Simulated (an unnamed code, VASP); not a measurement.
## Al6Ge8O25 (glassy 73GeO2-27Al2O3 (mol %)): VASP beside the unnamed code

Aim: how closely do two programs agree when they are given the same cell, functional and k mesh? The cell is taken from a series of runs on this material, whose earlier steps may have relaxed, scaled, displaced or heated it; both programs get it as it stands.

Method: plane waves, with VASP 6.6.1 beside it; LDA, in the unnamed code.

## (1) Starting point

The cell holds 117 atoms: 24 Ge, 18 Al and 75 O. Cell: a = 11.752 Å, b = 11.752 Å, c = 11.752 Å, α = 90.0°, β = 90.0°, γ = 90.0°. As first built, before any earlier steps moved the atoms or strained the cell (in the runner's words): 117 atoms (24 Ge, 18 Al, 75 O) placed at random at 3.46 g/cm^3, melted at 4000 K for 10 ps at fixed volume with the Morse and Coulomb pair potential with partial charges (Pedone, Malavasi, Menziani, Cormack and Segre, J. Phys. Chem. B 110, 11780 (2006)). Quenched from 4000 K to 300 K at 10 K/ps and fixed volume, held 10 ps at zero pressure.

## (2) the unnamed code: single point, LDA

The unnamed code runs on its default PAW (the set named soft_2) files.

With cell and atoms fixed, the geometry can't cause a difference; cores, projectors, grids and the points listed under the comparison can.

input.yaml

```yaml
crystal:
  lattice:
    - [11.75225, 0.0, 0.0]
    - [0.0, 11.75225, 0.0]
    - [0.0, 0.0, 11.75225]
  atoms:
    - { symbol: Ge, position: [0.3856, 0.36863, 0.52349] }
    - { symbol: Ge, position: [0.05048, 0.26439, 0.34893] }
    - { symbol: Ge, position: [0.31423, 0.92813, 0.75709] }
    - { symbol: Ge, position: [0.33782, 0.20539, 0.73783] }
    - { symbol: Ge, position: [0.54547, 0.66921, 0.69569] }
    - { symbol: Ge, position: [0.26502, 0.81459, 0.5153] }
    - { symbol: Ge, position: [0.66619, 0.91037, 0.71884] }
    - { symbol: Ge, position: [0.88903, 0.17175, 0.12673] }
    - { symbol: Ge, position: [0.61944, 0.50319, 0.50624] }
    - { symbol: Ge, position: [0.91634, 0.90244, 0.18098] }
    - { symbol: Ge, position: [0.64471, 0.1687, 0.29234] }
    - { symbol: Ge, position: [0.44863, 0.54345, 0.1036] }
    - { symbol: Ge, position: [0.27672, 0.58896, 0.65354] }
    - { symbol: Ge, position: [0.65476, 0.71659, 0.34029] }
    - { symbol: Ge, position: [0.23246, 0.57985, 0.93643] }
    - { symbol: Ge, position: [0.95787, 0.10511, 0.62246] }
    - { symbol: Ge, position: [0.6979, 0.76118, 0.07484] }
    - { symbol: Ge, position: [0.94721, 0.53227, 0.697] }
    - { symbol: Ge, position: [0.90242, 0.64967, 0.43936] }
    - { symbol: Ge, position: [0.59268, 0.30421, 0.77927] }
    - { symbol: Ge, position: [0.88804, 0.9622, 0.84703] }
    - { symbol: Ge, position: [0.6457, 0.53844, 0.90859] }
    - { symbol: Ge, position: [0.68357, 0.15807, 0.57404] }
    - { symbol: Ge, position: [0.01341, 0.89836, 0.44038] }
    - { symbol: Al, position: [0.48054, 0.0932, 0.12325] }
    - { symbol: Al, position: [0.08145, 0.32689, 0.70728] }
    - { symbol: Al, position: [0.48794, 0.94324, 0.33671] }
    - { symbol: Al, position: [0.36809, 0.7486, 0.26781] }
    - { symbol: Al, position: [0.85651, 0.32591, 0.87302] }
    - { symbol: Al, position: [0.50877, 0.93518, 0.93551] }
[... 81 atom lines left out ...]
    - { symbol: O, position: [0.73462, 0.40934, 0.48138] }
    - { symbol: O, position: [0.43911, 0.63557, 0.21814] }
    - { symbol: O, position: [0.56735, 0.81877, 0.6547] }
    - { symbol: O, position: [0.36674, 0.59325, 0.98441] }
    - { symbol: O, position: [0.36916, 0.42938, 0.16287] }
    - { symbol: O, position: [0.07742, 0.47192, 0.67209] }
kpoints:
  mp_grid: { grid: [1, 1, 1] }
hamiltonian:
  xc: lda
scf:
  occupations: { method: fixed }
output:
  forces: true
  stress: true
  populations: intrinsic
  dos:
    method: { smearing: { sigma: 0.08 } }
    de: 0.1
    projected: { site_lists: { Al: [Al], Ge: [Ge], O: [O] } }
  eigenvalues: true
  write_density: true
  write_potential: true
  volumetric_format: npy
```

The run is started by

```
$ dft run input.yaml --threads 4 --pin off --max-ram 8192MiB --backend cpu --events-out ev --progress --plain --runs-dir out
```

Numbers of over 12 decimals in the logs are rounded to 6 here.

Log:

```text
Engine: dft, aarch64-unknown-linux-gnu
Pseudopotentials: kind: paw
Pseudopotential: Ge, paw, valence charge 14, recommended cutoff 420 eV (normal), Ge.paw
Pseudopotential: Al, paw, valence charge 3, recommended cutoff 420 eV (normal), Al.paw
Pseudopotential: O, paw, valence charge 6, recommended cutoff 420 eV (normal), O.paw
Functional definition: SPW92
  exchange = slater_x
  correlation = pw_c
Crystal: 117 atoms, lattice volume = 1623.166 Å³
Basis set: ecut = 420 eV, 31559 PW (Γ)
Bands: 537, of which v1, the nominal top of the filled ones, is band 420 counted from 1 (419 counted from 0)
Symmetry: 1 space group operations
Space group: P1 (ITA 1), of the structure as read, at distance tolerance 1.2e-4 Å
k-points: 1
Non-local potential: Ge, projectors of the file, l = 0: 2, l = 1: 2, l = 2: 3, l = 3: 1
Non-local potential: Al, projectors of the file, l = 0: 2, l = 1: 2, l = 2: 1
Non-local potential: O, projectors of the file, l = 0: 2, l = 1: 2, l = 2: 1
PAW form: soft (Blöchl's): semilocal exchange-correlation on the pseudo side does not see the compensation charge
PAW frozen core: Ge, regenerated for the run's functional, and the local potential with it (the file was generated under x = pbe(κ = 0.804, μ = 0.219515), c = pbe(β = 0.066725))
PAW frozen core: Al, regenerated for the run's functional, and the local potential with it (the file was generated under x = pbe(κ = 0.804, μ = 0.219515), c = pbe(β = 0.066725))
PAW frozen core: O, regenerated for the run's functional, and the local potential with it (the file was generated under x = pbe(κ = 0.804, μ = 0.219515), c = pbe(β = 0.066725))
PAW one-centre angular grid: Ge, 590 points (default); XC on 64 Gauss nodes
PAW one-centre angular grid: Al, 110 points (default); XC on 64 Gauss nodes
PAW one-centre angular grid: O, 110 points (default); XC on 64 Gauss nodes
Initial density: superposition of atomic densities (neutral atoms: chi_scale 0, normalization atom), corrected by the library's trained network
Initial wavefunctions: pseudopotential atomic-orbital guess
Functional: x = slater, c = lda
SCF iter   1: F=—  HF=-152097.142140 eV  |F-HF|=—  |Δ(HF+E_count)|=         —  Δρ=1.48e-2  dr2=3.30e0  ethr=1.77e-3  ⟨swp⟩=5.0  Hψ=1805  notcnv=0  defer=114
preconditioner: auto → Resta (q_TF=auto, 2.445 Å⁻¹)  ε∞=2.9  [insulator: Δε(μ)=2.129 eV  Ē_g=19.201 eV  n_scr=388 (ndim 8)  ℏωp=26.7 eV  f_vac=0.175  ε∞_Penn≈2.9]
SCF iter   2: F=—  HF=-152096.223910 eV  |F-HF|=—  |Δ(HF+E_count)|=   9.18e-1  Δρ=4.02e-3  dr2=1.04e-1  ethr=3.93e-4  ⟨swp⟩=2.0  Hψ=821  notcnv=0  defer=114
SCF iter   3: F=—  HF=-152096.194053 eV  |F-HF|=—  |Δ(HF+E_count)|=   2.99e-2  Δρ=1.68e-3  dr2=3.27e-2  ethr=1.24e-5  ⟨swp⟩=2.0  Hψ=670  notcnv=0  defer=115
SCF iter   4: F=—  HF=-152096.187869 eV  |F-HF|=—  |Δ(HF+E_count)|=   6.18e-3  Δρ=9.45e-4  dr2=1.17e-2  ethr=3.89e-6  ⟨swp⟩=2.0  Hψ=809  notcnv=0  defer=115
SCF iter   5: F=—  HF=-152096.184040 eV  |F-HF|=—  |Δ(HF+E_count)|=   3.83e-3  Δρ=1.59e-4  dr2=5.36e-4  ethr=1.39e-6  ⟨swp⟩=2.0  Hψ=820  notcnv=0  defer=115
SCF iter   6: F=—  HF=-152096.183944 eV  |F-HF|=—  |Δ(HF+E_count)|=   9.67e-5  Δρ=7.81e-5  dr2=1.22e-4  ethr=6.39e-8  ⟨swp⟩=2.0  Hψ=844  notcnv=0  defer=113
SCF iter   7: F=—  HF=-152096.183964 eV  |F-HF|=—  |Δ(HF+E_count)|=   2.02e-5  Δρ=2.83e-5  dr2=1.35e-5  ethr=1.45e-8  ⟨swp⟩=2.0  Hψ=693  notcnv=0  defer=111
SCF iter   8: F=—  HF=-152096.183933 eV  |F-HF|=—  |Δ(HF+E_count)|=   3.05e-5  Δρ=1.35e-5  dr2=3.14e-6  ethr=1.61e-9  ⟨swp⟩=2.0  Hψ=804  notcnv=0  defer=111
SCF iter   9: F=—  HF=-152096.183934 eV  |F-HF|=—  |Δ(HF+E_count)|=   5.27e-7  Δρ=5.01e-6  dr2=4.91e-7  ethr=3.74e-10  ⟨swp⟩=2.0  Hψ=707  notcnv=0  defer=111
SCF iter  10: F=—  HF=-152096.183934 eV  |F-HF|=—  |Δ(HF+E_count)|=   2.43e-7  Δρ=4.18e-6  dr2=2.63e-7  ethr=1.19e-11  ⟨swp⟩=19.0  Hψ=4910  notcnv=0
SCF iter  11: F=-152096.183934 eV  HF=-152096.183934 eV  |F-HF|=7.86e-9  |Δ(HF+E_count)|=  4.95e-10  Δρ=7.59e-7  dr2=1.31e-8  ethr=1.19e-11  ⟨swp⟩=6.0  Hψ=2870  notcnv=0
SCF 1 converged in 11 iterations: F = -152096.183934 eV  dr2 = 1.31e-8
  greatest PAW one-centre occupation: 0.999 electrons in one spin orbital (limit 2), on the Ge atom at site 21 (counted from 0), in its partial waves of l = 2
SCF converged after 11 iterations
Free energy (F): -152096.183934 eV
Harris-Foulkes:  -152096.183934 eV  (|F-HF|=7.86e-9)
Internal energy: -152096.183934 eV  (E = F + TS)
E sigma→0 (E₀):  -152096.183934 eV
Fermi energy:    3.469493 eV
--- Per-component energies (eV) ---
  E_band       = -7028.937782
  E_kinetic    = 16247.902833
  E_local      = -113278.138117  (includes V_loc(G=0)·N_el)
  E_nonlocal   = 14237.637665
  E_hartree    = 47763.552361
  E_xc         = -7900.994064
  E_vxc        = -9026.512063  (∫ρ·V_xc dr)
  E_paw        = -65799.079306  (= ΣΔE_a)
  E_vpaw       = -10737.133151  (= ΣTr[D̂ρ^β])
[...]
atom 109  O     -1.62983003     0.80636508     0.72324879
  atom 110  O     -0.31351397     0.34569095    -1.22668583
  atom 111  O      1.52159109     0.56435443    -1.29206696
  atom 112  O     -0.41568327     0.11922524     0.62939443
  atom 113  O      1.00788519    -1.29511025    -1.22863304
  atom 114  O      0.86940071    -0.65310929     1.04760388
  atom 115  O      1.39551380    -0.12708255     1.17314443
  atom 116  O     -0.02569814    -1.18554352     0.57452837
  atom 117  O      0.33825212    -0.75704459    -0.96727079
  max |Σ_I F_I| component: 1.77e-4 eV/Å
--- Stress (GPa, compression-positive) ---
       -3.056654       2.295538       0.932641
        2.295538      -4.069621       0.648858
        0.932641       0.648858      -5.040504
  P = ⅓ Tr σ = -4.0556 GPa (-40.556 kbar)
--- Band table (eV) ---
  k-point 0: bands = [... 416 lower, 3.1981, 3.2522, 3.2665, 3.4695, 5.6525, 6.7357, 6.9028, 7.0084, ... 113 higher]
--- intrinsic populations: 117 sites ---
  site symbol       q [e]
     0     Ge     12.4271
     1     Ge     12.4951
     2     Ge     12.4862
     3     Ge     12.4323
     4     Ge     12.4728
     5     Ge     12.5419
     6     Ge     12.4754
     7     Ge     12.4946
     8     Ge     12.4685
     9     Ge     12.4577
    10     Ge     12.4481
    11     Ge     12.4561
    12     Ge     12.4649
    13     Ge     12.4780
    14     Ge     12.4505
    15     Ge     12.4636
    16     Ge     12.4704
    17     Ge     12.4932
    18     Ge     12.4490
    19     Ge     12.4470
    20     Ge     12.4864
    21     Ge     12.5122
    22     Ge     12.4573
    23     Ge     12.4656
[...]
109      O      6.9040
   110      O      6.7578
   111      O      6.8274
   112      O      6.8217
   113      O      6.7162
   114      O      6.7621
   115      O      6.8061
   116      O      6.8254
  spilling = -0.000000 (of n_electrons = 840.000000)
```

Elapsed: 52 s, on 4 threads of Arm Neoverse V1, shared host; peak memory 2.3 GiB.

## (3) VASP: single point, LDA

The same cell, functional (in two slightly different forms) and mesh now go to VASP, with its own data sets.

Lines of VASP's logs that name or quote its potential files are left out.

INCAR

```
SYSTEM = Al6Ge8O25
PREC = Accurate
ENCUT = 600
EDIFF = 1E-06
NELM = 120
ISMEAR = 0
SIGMA = 0.01
LREAL = Auto
ALGO = Normal
GGA = PW92
NBANDS = 512
LORBIT = 11
LWAVE = .FALSE.
LCHARG = .FALSE.
ISIF = 2
LASPH = .TRUE.
GGA_COMPAT = .FALSE.
EFERMI = MIDGAP
NCORE = 4
```

POSCAR

```
Al6Ge8O25
1.0
   11.7522500000      0.0000000000      0.0000000000
    0.0000000000     11.7522500000      0.0000000000
    0.0000000000      0.0000000000     11.7522500000
Ge Al O
24 18 75
Direct
    0.3856000000      0.3686300000      0.5234900000
    0.0504800000      0.2643900000      0.3489300000
    0.3142300000      0.9281300000      0.7570900000
    0.3378200000      0.2053900000      0.7378300000
    0.5454700000      0.6692100000      0.6956900000
    0.2650200000      0.8145900000      0.5153000000
    0.6661900000      0.9103700000      0.7188400000
    0.8890300000      0.1717500000      0.1267300000
    0.6194400000      0.5031900000      0.5062400000
    0.9163400000      0.9024400000      0.1809800000
    0.6447100000      0.1687000000      0.2923400000
    0.4486300000      0.5434500000      0.1036000000
    0.2767200000      0.5889600000      0.6535400000
    0.6547600000      0.7165900000      0.3402900000
    0.2324600000      0.5798500000      0.9364300000
    0.9578700000      0.1051100000      0.6224600000
    0.6979000000      0.7611800000      0.0748400000
    0.9472100000      0.5322700000      0.6970000000
    0.9024200000      0.6496700000      0.4393600000
    0.5926800000      0.3042100000      0.7792700000
    0.8880400000      0.9622000000      0.8470300000
    0.6457000000      0.5384400000      0.9085900000
    0.6835700000      0.1580700000      0.5740400000
    0.0134100000      0.8983600000      0.4403800000
    0.4805400000      0.0932000000      0.1232500000
    0.0814500000      0.3268900000      0.7072800000
    0.4879400000      0.9432400000      0.3367100000
    0.3680900000      0.7486000000      0.2678100000
    0.8565100000      0.3259100000      0.8730200000
    0.5087700000      0.9351800000      0.9355100000
[... 81 atom lines left out ...]
    0.7346200000      0.4093400000      0.4813800000
    0.4391100000      0.6355700000      0.2181400000
    0.5673500000      0.8187700000      0.6547000000
    0.3667400000      0.5932500000      0.9844100000
    0.3691600000      0.4293800000      0.1628700000
    0.0774200000      0.4719200000      0.6720900000
```

KPOINTS

```
Automatic mesh
0
Gamma
1 1 1
0 0 0
```

The projector-augmented-wave data sets are Ge_d, Al and O (LDA family, release 64).

The run is started by

```
$ mpirun -np 16 vasp_gam
```

Log:

```text
[banner, memory and clock lines left out]
running   16 mpi-ranks, on    1 nodes
[...]
|                                                                             |
|               ----> ADVICE to this user running VASP <----                  |
|                                                                             |
|     You enforced a specific xc type in the INCAR file but a different       |
|     [... a line on the potential file left out ...]
|     I HOPE YOU KNOW WHAT YOU ARE DOING!                                     |
|                                                                             |

 LDA part: xc-table for (Slater(with rela. corr.)+PW92), standard interpolation
 POSCAR, INCAR and KPOINTS ok, starting setup
[...]
entering main loop
       N       E                     dE             d eps       ncg     rms          rms(c)
DAV:   1     0.284611214263E+05    0.28461E+05   -0.29163E+05  1280   0.408E+03
DAV:   2     0.574737747317E+04   -0.22714E+05   -0.21605E+05  1032   0.114E+03
DAV:   3    -0.167569204689E+03   -0.59149E+04   -0.55324E+04  1128   0.392E+02
DAV:   4    -0.955492600655E+03   -0.78792E+03   -0.77184E+03  1216   0.159E+02
[...]
DAV:  18    -0.861217643264E+03    0.96849E-06   -0.57360E-05  1496   0.269E-02    0.783E-03
DAV:  19    -0.861217643772E+03   -0.50827E-06   -0.19060E-05  1480   0.148E-02    0.502E-03
DAV:  20    -0.861217643289E+03    0.48330E-06   -0.29093E-06   864   0.108E-02
   1 F= -.86121764E+03 E0= -.86121764E+03  d E =0.000000E+00
```

OUTCAR, selected parts (step 3):

```text
  FREE ENERGIE OF THE ION-ELECTRON SYSTEM (eV)
  ---------------------------------------------------
  free  energy   TOTEN  =      -861.2176432892 eV

  energy  without entropy=     -861.2176432892  energy(sigma->0) =     -861.21764329

[... 2 further parts left out ...]
[key lines of the parts left out:]
E-fermi :   2.3471
```

The run ends at a pressure of -3.48 GPa, with forces up to 4.5 eV/Å.

## (4) Differences

Known differences besides the potentials themselves: fixed occupations in the unnamed code, narrow Gaussian smearing in VASP; the cutoff is 420 eV in the unnamed code and 600 eV in VASP (PREC = Accurate, projectors in real space); VASP's log shows a relativistic correction to its local exchange, the unnamed code's none. Total energies have different zeros and are not compared.

Compared:

```
              quantity  unnamed  VASP  difference
        pressure (GPa)   -4.06  -3.48       -0.58
gap on the k mesh (eV)   2.183  2.169      +0.014
```

Forces on 10 of the 117 atoms, those with the largest forces and the largest differences (eV/Å; atoms numbered as in POSCAR):

```
atom         unnamed x, y, z            VASP x, y, z
 Ge1   -3.023, 0.624, -0.583   -3.092, 0.644, -0.565
 Ge4    0.810, 3.410, -0.336    0.801, 3.443, -0.352
 Ge5     4.029, 1.254, 1.290     4.044, 1.296, 1.314
 Ge9    4.028, 1.475, -1.126    4.072, 1.469, -1.149
Ge19     0.805, 0.896, 2.757     0.822, 0.889, 2.840
Ge23   1.007, -2.383, -1.516   1.028, -2.419, -1.573
 O69    1.292, -1.408, 0.855    1.404, -1.457, 0.898
 O72    0.201, -0.087, 0.148    0.175, -0.015, 0.043
 O81   -0.962, 0.292, -0.354   -1.053, 0.369, -0.422
O104  -2.846, -0.163, -0.767  -2.909, -0.168, -0.783
```

The forces differ by 43 meV/Å r.m.s., which is 4.4 % of the r.m.s. force of 0.977 eV/Å (both taken over all components). A gap on the mesh is an upper bound, since the band edges may lie between its points.

## (5) Outcome

```yaml
r_m_s_force_difference_single_point_lda: 4.4 % of the r.m.s. force
difference_in_pressure_single_point_lda: -0.58 GPa
```

**Reading.** The r.m.s. force difference is 4.4 % of the r.m.s. force (single point, LDA), beyond the 3 % picked in this series as the mark of a large difference. What causes the difference of the single point, LDA pair stays open here. How closely two codes agree says nothing of how well the functional describes the real material.

[Lines on the potential files, build, host, timing and source positions are cut from VASP's logs without a mark.]

[Logs are printed without paths, hosts, clocks, repeated set-up lines and the standing remarks that a program may print on its own settings, such as how far it seeks lower states.]

[Hosts, paths, dates, database ids (printed as entryN), source tags and the programs' standing remarks are cut or masked in the printed files.]

[VASP runs that did not converge can be left out without a line of their own.]
